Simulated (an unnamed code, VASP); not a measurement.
# Cross-check of GaSb between VASP and the unnamed code, part 3 of 3

Aim: how closely do two programs agree when they are given the same cell, functional and k mesh?

VASP 6.6.1 and the unnamed code.

So far. Step 4 (Side by side): The forces differ by 20 meV/Å r.m.s., which is 41.7 % of the r.m.s. force of 0.05 eV/Å (both taken over all components).

The database entry behind the starting cell differs from later determinations by our own check (about 0.4 % long), so it need not match the best structure at ambient conditions.

## Step 6: VASP: single point, LDA (continued)

Level of this step: LDA; plane waves and PAW (Sb, Ga, O, S) (VASP).

Numbers of over 12 decimals in the logs are rounded to 6 here.

OUTCAR, selected parts (step 6):

```text
  Total      -15.3845632    -14.3512401     -9.6980248     -0.1733438      0.1958086     -0.4314111
  in kB      -16.9617982    -15.8225382    -10.6922723     -0.1911151      0.2158830     -0.4756397
  external PRESSURE =     -14.4922029 kB  Pullay stress =       0.0000000 kB

 POSITION                                       TOTAL-FORCE (eV/Angst)
 -----------------------------------------------------------------------------------
      4.32608      0.00000      7.76000         0.102844      0.076605     -0.003618
      2.16304      3.74649      7.76000         0.081457      0.108944      0.013055
      0.00000      0.00000      7.76000         0.010731      0.095704     -0.142524
     -2.16304      3.74649      7.76000         0.077161     -0.064844     -0.193231
      2.38245      6.07374     11.78483        -0.017351      0.079013     -0.041638
      4.42462      2.54828     11.74043         0.000239     -0.064953     -0.002310
     -1.94601      6.15714     11.22750        -0.060709      0.083987      0.164412
      0.21632      2.47558     11.62571        -0.099321     -0.050515     -0.007269
     -2.16304      6.24416      8.64306        -0.095693     -0.057899     -0.031586
      0.00000      2.49766      8.64306        -0.081247     -0.122315      0.672160
      2.16304      6.24416      8.64306         0.054918     -0.104599      0.566921
      4.32608      2.49766      8.64306         0.022705     -0.016794      0.635515
      0.02121      5.00278     12.59938        -0.185247      0.051185      0.088239
      2.31155      0.98868     12.50901        -0.044307     -0.168187      0.133063
[...]
-----------------------------------------------------------------------------------
    total drift:                               -0.005639      0.017321      0.166664

  FREE ENERGIE OF THE ION-ELECTRON SYSTEM (eV)
  ---------------------------------------------------
  free  energy   TOTEN  =       -82.3939082456 eV

  energy  without entropy=      -82.3726013506  energy(sigma->0) =      -82.38325480

[... 1 part as in an earlier step ...]

[... 2 further parts left out ...]
[key lines of the parts left out:]
E-fermi :  -2.4518
```

## Step 7: unnamed code: single point, LDA

The same cell, functional (in two slightly different forms), mesh and smearing now go to the unnamed code, which takes its cutoff from its data sets.

Contents of input.yaml:

```yaml
crystal:
  lattice:
    - [8.6521585746, 0.0, 0.0]
    - [-4.3260792873, 7.4929891232, 0.0]
    - [0.0, 0.0, 22.4152861836]
  atoms:
    - { symbol: Sb, position: [0.5, 0.0, 0.34619232] }
    - { symbol: Sb, position: [0.5, 0.5, 0.34619232] }
    - { symbol: Sb, position: [0.0, 0.0, 0.34619232] }
    - { symbol: Sb, position: [0.0, 0.5, 0.34619232] }
    - { symbol: Sb, position: [0.6806538262, 0.8105892547, 0.5257495567] }
    - { symbol: Sb, position: [0.6814327339, 0.3400882302, 0.5237689327] }
    - { symbol: Sb, position: [0.1859441195, 0.8217198442, 0.5008860078] }
    - { symbol: Sb, position: [0.190195601, 0.33038658, 0.5186507868] }
    - { symbol: Ga, position: [0.16666667, 0.83333333, 0.38558764] }
    - { symbol: Ga, position: [0.16666667, 0.33333333, 0.38558764] }
    - { symbol: Ga, position: [0.66666667, 0.83333333, 0.38558764] }
    - { symbol: Ga, position: [0.66666667, 0.33333333, 0.38558764] }
    - { symbol: Ga, position: [0.3362824298, 0.6676617076, 0.5620886183] }
    - { symbol: Ga, position: [0.3331383788, 0.1319469768, 0.5580572887] }
    - { symbol: Ga, position: [0.8893641889, 0.6781939881, 0.5698088338] }
    - { symbol: Ga, position: [0.8459045034, 0.1570544143, 0.5436585918] }
    - { symbol: O, position: [0.2552732945, 0.7166712427, 0.6428972785] }
    - { symbol: O, position: [0.2473624721, 0.0107015447, 0.6402933668] }
    - { symbol: S, position: [0.1403410722, 0.8068837857, 0.6560749541] }
hamiltonian:
  xc: lda
  pseudopotentials: { kind: paw }
kpoints:
  mp_grid: { grid: [2, 2, 1] }
scf:
  occupations: { method: gaussian, width: 0.05 }
  n_extra_bands: 8
efield:
  axis: 3
  dipole_correction: true
  ramp_width: 0.04
output:
  forces: true
  eigenvalues: true
```

Started as:

```bash
dft run input.yaml --threads 8 --pin off --max-ram 18432MiB --backend cpu --events-out ev --progress --plain --runs-dir out
```

Log:

```text
[...]
Crystal: 19 atoms, lattice volume = 1453.195 Å³
Basis set: ecut = 420 eV, 28377 PW (Γ)
Bands: 129, of which v1, the nominal top of the filled ones, is band 121 counted from 1 (120 counted from 0)
Symmetry: 1 space group operations
[...]
k-points: 4
[...]
k-point 1: bands = [... 117 lower, -1.6628, -1.6587, -1.3783, -1.3266, -1.2522, 0.0889, 0.3620, 0.4679, ... 4 higher]
  k-point 2: bands = [... 117 lower, -1.6831, -1.5579, -1.4116, -1.2645, -1.2058, 0.0270, 0.3820, 0.4852, ... 4 higher]
  k-point 3: bands = [... 117 lower, -1.6705, -1.6185, -1.3709, -1.3235, -1.3031, 0.1217, 0.2667, 0.4313, ... 4 higher]
[key lines of the parts left out:]
SCF converged after 11 iterations
Free energy (F): -82316.093657 eV
Fermi energy:    -1.214692 eV
Dipole field:    D = 0.010136 V/Å  (p = 0.081399 e·Å, saw-weighted, corrected)
Work function:   Φ+ = 5.2686 eV   Φ− = 5.4958 eV
```

Run time: 15 s. Hardware: 8 threads of Arm Neoverse N1, shared host; peak memory 3.9 GiB; 1.9 min of CPU time.

## Step 8: Side by side

What differs besides the data sets and the points named for the pairs above, as far as they apply: the two LDA forms differ slightly; the data sets hold 242 valence electrons in the unnamed code (default PAW (the set named soft_2) files) and 82 in VASP; the unnamed code makes its cores anew for this functional, VASP keeps those of its PBE data sets. Total energies have different zeros and are not compared.

Forces on 10 of the 19 atoms, picked by the larger force of the two programs (eV/Å; atoms numbered as in POSCAR):

| atom | unnamed code x, y, z | VASP x, y, z |
| --- | --- | --- |
| Sb7 | -0.068, 0.099, 0.195 | -0.061, 0.084, 0.164 |
| Ga10 | -0.078, -0.112, 0.613 | -0.081, -0.122, 0.672 |
| Ga11 | 0.058, -0.100, 0.508 | 0.055, -0.105, 0.567 |
| Ga12 | 0.025, -0.009, 0.575 | 0.023, -0.017, 0.636 |
| Ga13 | -0.203, 0.066, 0.059 | -0.185, 0.051, 0.088 |
| Ga14 | -0.032, -0.214, 0.125 | -0.044, -0.168, 0.133 |
| Ga15 | 0.109, 0.040, -0.299 | 0.095, 0.038, -0.273 |
| O17 | -0.453, 0.260, -0.463 | -0.407, 0.252, -0.455 |
| O18 | 0.110, -0.557, -0.352 | 0.125, -0.503, -0.352 |
| S19 | 0.473, 0.355, -0.641 | 0.404, 0.320, -0.583 |

The forces differ by 30 meV/Å r.m.s., which is 12.8 % of the r.m.s. force of 0.23 eV/Å (both taken over all components).

## Step 9: What moves the difference

The difference is large enough to ask for its cause, so further runs change the set-up of one program at a time, as the table lists.

| run | r.m.s. force difference (% of the r.m.s. force) |
| --- | --- |
| as above | 13 |
| cores kept as stored, as VASP does, whose cores stay as stored | 12 |
| norm-conserving potentials (cutoff 1143 eV) | 22 |

Wall times of the further runs, in the table's order: the unnamed code 15 s and the unnamed code 63 s, on 8 threads of Arm Neoverse N1, shared host.

## Step 10: What came out

```yaml
r_m_s_force_difference_single_point_pbe: 20 meV/Å
r_m_s_force_difference_single_point_lda: 13 % of the r.m.s. force
```

**Reading.** The r.m.s. force difference is 13 % of the r.m.s. force (single point, LDA), beyond the 3 % picked in this series as the mark of a large difference. For single point, PBE: no further run halves the r.m.s. force difference; only the unnamed code's side was varied. For single point, LDA: no further run halves the r.m.s. force difference; only the unnamed code's side was varied. 2 further runs on this material are not shown. Differences of this kind measure data sets and numerical settings, not the functional's error against experiment.

[Lines on the potential files, build, host, timing and source positions are cut from VASP's logs without a mark.]

[Logs are printed without paths, hosts, clocks, repeated set-up lines and the standing remarks that a program may print on its own settings, such as how far it seeks lower states.]

[Hosts, paths, dates, database ids (printed as entryN), source tags and the programs' standing remarks are cut or masked in the printed files.]
